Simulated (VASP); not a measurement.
## BaC2 under changes of volume

One of the cells (20.080 Å³/atom); the others are scaled copies at fixed shape and fractional positions:

```
CELL_PARAMETERS angstrom
2.63616 1.52199 2.50242
-2.63616 1.52199 2.50242
0.00000 -3.04398 2.50242
ATOMIC_POSITIONS crystal
Ba 0.00000 0.00000 0.00000
C 0.41506 0.41506 0.41506
C 0.58494 0.58494 0.58494
```

The cell comes from a database or a generator and needn't be the stable form of this composition.

- Program: VASP 6.6.1
- Functional: PBE
- Potentials or basis: VASP PAW PBE potentials, release 64 (Ba_sv, C)
- Cutoff: 520 eV
- k mesh: 7 × 7 × 7
- Occupations: fermi-dirac, width 0.05 eV
- Spin: no spin polarisation

```tsv
volume (Å³/atom)	energy over the lowest point (meV/atom)	pressure (GPa)	gap on the mesh (eV)	largest force (eV/Å)
18.505	19.77	5.6	1.31	1.858
18.899	8.29	3.7	1.36	1.209
19.293	1.45	1.9	1.40	0.601
20.080	0.00	-1.2	1.48	0.506
20.474	4.63	-2.6	1.52	1.009
20.868	?	?	?	?
```

What does the run at 20.868 Å³/atom give?

Energy over the lowest point 12.38 meV/atom; pressure -3.8 GPa; gap on the mesh 1.55 eV; largest force 1.481 eV/Å.

Worked out: A Birch-Murnaghan fit of order 3 (a polynomial in V^(-2/3)) to the other rows has its minimum at 19.76 Å³/atom with B0 = V·E''(V) = 76 GPa and B' = 3.9 at fixed shape and positions, which overstates the stiffness. It gives 12.40 meV/atom at 20.868 Å³/atom, against the run's 12.38, and -dE/dV = -3.8 GPa, against -3.8. A straight line through the other rows of the gap, of slope 2.05 eV per unit of ln V, extrapolates to 1.56 eV, against the run's 1.55.

Energies are extrapolated to zero smearing.

Cost: 6 timed runs behind this (PBE equation of state; inputs of 3 atoms) took 22 to 27 s of wall time each (median 23 s), on one MPI rank of AMD EPYC 9R45 (Zen 5). Launch command: `mpirun -np 1 vasp_std > vasp.out`. The hosts were shared with other jobs.
